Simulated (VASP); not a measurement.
# NaSr16P8O4 (a cell with a defect) (Na_i hop between voids (3.4 A)) in VASP: single point with r2SCAN

Aim: the single point of NaSr16P8O4 (a cell with a defect) (Na_i hop between voids (3.4 A)) with r2SCAN.

Program: VASP 6.6.1. These are calculated values, not measurements. Logs are shortened: lines on timing, memory, paths and dates and some standing lists are left out, and cuts for length are marked.

## 1. The cell of the first run

The cell holds a defect, 29 atoms: a = 9.521 Å, b = 9.521 Å, c = 8.598 Å, α = 106.07°, β = 106.07°, γ = 90.00°.

## 2. Single point, r2SCAN

POSCAR

```
NaSr16P8O4
1.0
    0.0000000000     -9.5210475800      0.0000000000
    9.5210475800      0.0000000000      0.0000000000
   -2.3802619000      2.3802619000      7.9111591800
Sr P O Na
16 8 4 1
Direct
    0.3986153700      0.4113193400      0.3560259500
    0.1211177200      0.0900981600      0.6691129900
    0.2701295800      0.0085660100      0.0456014500
    0.0183435000      0.2572893400      0.0386108500
    0.3663689900      0.8234415700      0.3753562000
    0.1369462700      0.6798719800      0.6463681800
    0.2417321900      0.4905352700     -0.0375268100
    0.0141458200      0.7590175300      0.0347344300
    0.8415772400      0.3019252900      0.3465076300
    0.6721375600      0.1888914300      0.6565759400
    0.7390018900     -0.0080266000     -0.0332973900
    0.4979439200      0.2500161500     -0.0176060300
    0.7959850500      0.8630610800      0.3380055900
    0.7098704000      0.6401715300      0.6504513300
    0.7672791300      0.5065099600      0.0209334100
    0.4945374000      0.7408882600     -0.0330136900
    0.4753095900      0.4425064400      0.7324655700
    0.0552942000      0.0595749400      0.2785808300
    0.4162138900      0.9433688000      0.7370382500
    0.1178390700      0.5603543600      0.2710324700
    0.9324805500      0.4226534600      0.7283776100
    0.5723191800      0.0888533800      0.2763665900
    0.9170229100      0.9095315200      0.7289827500
    0.5818498300      0.5919975600      0.2667717600
    0.2417059700      0.2325793500     -0.0388287300
    0.2414275900      0.7430568900     -0.0413306200
    0.7607584400      0.2525798500      0.0154103200
    0.7603568000      0.7599769100      0.0249202700
    0.2599213100      0.2518298200      0.5163337500
```

INCAR.step1

```
SYSTEM = NaSr16P8O4
ALGO = Normal ; EDIFF = 1E-4
ENCUT = 520 ; GGA = PE
ISMEAR = 0 ; LASPH = .True.
LCHARG = .False. ; LREAL = Auto
LWAVE = .True. ; NBANDS = 136
NELECT = 230.0 ; NELM = 100
PREC = Accurate ; SIGMA = 0.01
```

INCAR.step2

```
SYSTEM = NaSr16P8O4
ALGO = Normal ; EDIFF = 1E-6
ENCUT = 520 ; ISIF = 2
ISMEAR = 0 ; ISTART = 1
LASPH = .True. ; LCHARG = .True.
LELF = .True. ; LMIXTAU = .True.
LREAL = Auto ; LVHAR = .True.
LWAVE = .False. ; METAGGA = R2SCAN
NBANDS = 136 ; NELECT = 230.0
NELM = 100 ; PREC = Accurate
SIGMA = 0.01
```

KPOINTS

```
k-points
0
Gamma
  1 1 1
  0 0 0
```

Potentials or basis: VASP PAW PBE potentials, release 64 (Sr_sv, P, O, Na_pv).

Command:

```console
$ cat potpaw_PBE.64/Sr_sv/POTCAR potpaw_PBE.64/P/POTCAR potpaw_PBE.64/O/POTCAR potpaw_PBE.64/Na_pv/POTCAR > POTCAR
$ cp INCAR.step1 INCAR
$ mpirun -np 1 vasp_gam > vasp.out
$ cp INCAR.step2 INCAR
$ mpirun -np 1 vasp_gam > vasp.out
```

OUTCAR:

```text
SYSTEM = NaSr16P8O4
   EDIFF = 1E-6
   ENCUT = 520
   ISIF = 2
   ISMEAR = 0
   ISTART = 1
   LASPH = .True.
   LREAL = Auto
   METAGGA = R2SCAN
   NELECT = 230.0
   NELM = 100
   PREC = Accurate

 ion  position               nearest neighbor table
   1  0.399  0.411  0.356-  24 2.84  29 2.85  20 3.03  17 3.04  25 3.26  22 3.48  12 3.54  14 3.57
                             7 3.59   4 3.88   5 3.90   3 3.98  10 4.15   6 4.35   9 4.36
   2  0.121  0.090  0.669-  25 2.45  29 2.81  23 2.84  19 3.12  18 3.17   3 3.46   4 3.54  21 3.62
                            13 3.75  12 3.85   6 3.86   7 3.91   9 4.23   5 4.24  10 4.36
   3  0.270  0.009  0.046-  26 2.42  25 2.43  22 2.97  18 3.19  19 3.24   8 3.37   4 3.37  16 3.37
                            12 3.41   2 3.46  23 3.62   5 3.65   6 3.85   1 3.98  11 4.69   7 4.78
   4  0.018  0.257  0.039-  25 2.39  27 2.40  20 3.00  18 3.11   3 3.37  15 3.37  21 3.37   7 3.39
                             9 3.44  11 3.47   2 3.54  23 3.56  10 3.86   1 3.88  12 4.72   8 4.74
   5  0.366  0.823  0.375-  19 2.90  24 3.14  20 3.20  26 3.31  22 3.62   3 3.65   8 3.71  18 3.77
                             1 3.90  16 3.91   7 3.94   6 4.08  14 4.16  13 4.22  10 4.23   2 4.24
   6  0.137  0.680  0.646-  26 2.49  20 3.06  23 3.10  19 3.43  21 3.46   7 3.58  16 3.67   8 3.72
                             3 3.85   2 3.86  17 3.95   5 4.08  14 4.09   9 4.28  13 4.29   1 4.35
   7  0.242  0.491  0.962-  26 2.41  25 2.45  21 3.02  20 3.10  17 3.32  12 3.35  16 3.37   4 3.39
                             8 3.39  24 3.49   6 3.58   1 3.59   2 3.91  29 3.93   5 3.94  15 4.68
   8  0.014  0.759  0.035-  28 2.39  26 2.42  18 2.99  20 3.11  23 3.25  15 3.32   3 3.37   7 3.39
                            21 3.46  11 3.46  14 3.64  13 3.70   5 3.71   6 3.72   4 4.74  16 4.77
   9  0.842  0.302  0.347-  27 2.64  21 3.03  22 3.09  18 3.12   4 3.44  11 3.64  15 3.75  12 3.77
[... 23 lines left out ...]
  21  0.932  0.423  0.728-   7 3.02   9 3.03  14 3.04  10 3.14  15 3.24   4 3.37   8 3.46   6 3.46
                             2 3.62
  22  0.572  0.089  0.276-   3 2.97  10 3.01  13 3.07   9 3.09  12 3.22  11 3.38   1 3.48  16 3.55
                             5 3.62
  23  0.917  0.910  0.729-   2 2.84  11 2.95  14 3.04   6 3.10  13 3.14   8 3.25   4 3.56  10 3.61
                             3 3.62
  24  0.582  0.592  0.267-   1 2.84  15 3.06  14 3.08  13 3.10   5 3.14  16 3.19  12 3.42   7 3.49
                             9 3.78
  25  0.242  0.233  0.961-   4 2.39  12 2.40   3 2.43   2 2.45   7 2.45   1 3.26
  26  0.241  0.743  0.959-  16 2.39   7 2.41   8 2.42   3 2.42   6 2.49   5 3.31
  27  0.761  0.253  0.015-  11 2.40   4 2.40  15 2.41  12 2.44   9 2.64  10 2.85
  28  0.760  0.760  0.025-  11 2.39   8 2.39  15 2.41  16 2.44  13 2.52  14 3.00
  29  0.260  0.252  0.516-  17 2.64  18 2.65   2 2.81   1 2.85  10 3.87   9 3.92   7 3.93

  LATTYP: Found a base centered monoclinic cell.
 ALAT       =    13.4647946156
 B/A-ratio  =     1.0000000000
 C/A-ratio  =     0.6385201193
 COS(beta)  =    -0.3915303417

[... 176 lines left out ...]
   EFERMI =   0.00;   METHOD = LEGACY
   ISMEAR =     0;   SIGMA  =   0.01  broadening in eV -4-tet -1-fermi 0-gaus
   EFERMI_NEDOS =   21; number of points for ismear=-14 and -15
   IALGO  =     38    algorithm
   IMIX   =      4    mixing-type and parameters
     AMIX     =   0.40;   BMIX     =  1.00
     AMIX_MAG =   1.60;   BMIX_MAG =  1.00
  volume/ion in A,a.u.               =      24.73       166.88
  Fermi-wavevector in a.u.,A,eV,Ry     =   1.120592  2.117612 17.085200  1.255727
  Thomas-Fermi vector in A             =   2.257240
   LORBIT       =      0    0 simple, 1 ext, 2 COOP (PROOUT), +10 PAW based schemes
   METAGGA = R2SCAN    functional components
   LHFCALC =     F    Hartree Fock is set to
   AEXX    =    0.0000 exact exchange contribution
   IVDW    =     0    specifies the selected vdW correction
   LEPSILON=     F    determine dielectric tensor
   LRPA    =     F    only Hartree local field effects (RPA)
 non-spin polarized calculation
 Gauss-broadening in eV      SIGMA  =   0.01
  energy-cutoff  :      520.00
  volume of cell :      717.15
 maximum number of plane-waves:      9653
 NGX is ok and might be reduce to    70
   NGX = 35   NGY = 35   NGZ = 31

 number of electron     229.9999996 magnetization

 Free energy of the ion-electron system (eV)
  ---------------------------------------------------
  ext. energy  EPLUGINS =         0.00000000
  ---------------------------------------------------
  free energy    TOTEN  =      -390.86959626 eV

  energy without entropy =     -390.86959626  energy(sigma->0) =     -390.86959626

 E-fermi :   2.7983     XC(G=0):  -9.6192

 val. band max:        2.7209620265   @ k =   0.0000   0.0000   0.0000
 cond. band min:       4.8920400429   @ k =   0.0000   0.0000   0.0000
 fundamental gap:      2.1710780164
 Fermi energy:         2.7982913404

 k-point     1 :       0.0000    0.0000    0.0000
  band No.  band energies     occupation
      1     -33.3398      2.00000
      2     -33.3145      2.00000
      3     -33.2292      2.00000
      4     -33.1899      2.00000
      5     -33.1832      2.00000
      6     -33.0574      2.00000
[... 119 lines left out ...]
    126       6.0642      0.00000
    127       6.2299      0.00000
 [bands above 127 left out]

------------------------ aborting loop because EDIFF is reached ----------------------------------------

  FORCE on cell =-STRESS in cart. coord.  units (eV):
  Direction    XX          YY          ZZ          XY          YZ          ZX
  --------------------------------------------------------------------------------------
  -------------------------------------------------------------------------------------
  Total       15.5484117     17.1131476      6.1707235     -5.5537213      2.3640733     -0.9772982
  in kB       34.7365769     38.2323404     13.7859619    -12.4075226      5.2815566     -2.1833737
  external PRESSURE =      28.9182931 kB  Pullay stress =       0.0000000 kB

 VOLUME and BASIS-vectors are now :
 -----------------------------------------------------------------------------
  energy-cutoff  :      520.00
  volume of cell :      717.15
      direct lattice vectors                 reciprocal lattice vectors
     0.000000000 -9.521047580  0.000000000     0.000000000 -0.105030459  0.031600932
     9.521047580  0.000000000  0.000000000     0.105030459  0.000000000  0.031600932
    -2.380261900  2.380261900  7.911159180     0.000000000  0.000000000  0.126403726

 POSITION                                       TOTAL-FORCE (eV/Angst)
 -----------------------------------------------------------------------------------
      3.06876     -2.94780      2.81658        -0.172705      0.083510     -0.008250
     -0.73484      0.43950      5.29346         0.135393     -0.062268     -0.133008
     -0.02699     -2.46337      0.36076        -0.011597      0.048521      0.016882
      2.35776     -0.08275      0.30546        -0.032625      0.018422     -0.029835
      6.94658     -2.59477      2.96950         0.087239      0.011771     -0.075064
      4.93457      0.23465      5.11352        -0.042440     -0.037426     -0.076354
[... 21 lines left out ...]
      7.17646     -7.18008      0.19715        -0.011010      0.016228     -0.070875
      1.16867     -1.24571      4.08480         0.003521     -0.010763     -0.012604
 -----------------------------------------------------------------------------------
    total drift:                                0.008616     -0.021505     -0.002509

  FREE ENERGIE OF THE ION-ELECTRON SYSTEM (eV)
  ---------------------------------------------------
  free  energy   TOTEN  =      -390.8695962581 eV

  energy  without entropy=     -390.8695962581  energy(sigma->0) =     -390.86959626
```

It took 5.5 min on 1 thread of AMD EPYC 9R45 (Zen 5), shared host; peak memory 0.79 GiB.

Results:

```yaml
Free_energy: -390.8696 eV
Largest_force: 0.200 eV/Å
```

Forces in eV/Å, atoms in the order of the input:
```
Sr  -0.173  0.084 -0.008
Sr   0.135 -0.062 -0.133
Sr  -0.012  0.049  0.017
Sr  -0.033  0.018 -0.030
Sr   0.087  0.012 -0.075
Sr  -0.042 -0.037 -0.076
Sr  -0.012 -0.069 -0.034
Sr  -0.033 -0.022  0.004
Sr   0.101 -0.025  0.003
Sr  -0.091  0.005  0.031
Sr  -0.002  0.036  0.022
Sr   0.038 -0.032  0.015
Sr  -0.027 -0.070  0.069
Sr   0.037  0.070  0.037
Sr   0.001 -0.071  0.049
Sr   0.047 -0.026  0.015
P   -0.006  0.099 -0.095
P    0.002 -0.052  0.095
P   -0.011 -0.062 -0.091
P    0.013  0.142  0.093
P   -0.017 -0.068 -0.045
P   -0.039  0.062  0.057
P    0.053  0.009 -0.049
P   -0.049 -0.013  0.033
O    0.039 -0.018  0.102
O   -0.006  0.021  0.093
O    0.005  0.018 -0.014
O   -0.011  0.016 -0.071
Na   0.004 -0.011 -0.013
```

Levels at points of the mesh, in eV from the Fermi level:
```csv
k point,band 113,band 114,band 115,band 116,band 117,band 118
"(0.00, 0.00, 0.00)",-0.17,-0.14,-0.08,2.09,2.31,2.37
```

Caveat: the k points lie up to 0.79 Å⁻¹ apart; the cell carries a net charge on a neutralising background, which shifts energy and pressure; the cell is charged against a uniform background, so pressure and absolute levels hang on convention; the PAW data sets were made with another functional, which shifts forces and pressure a little.
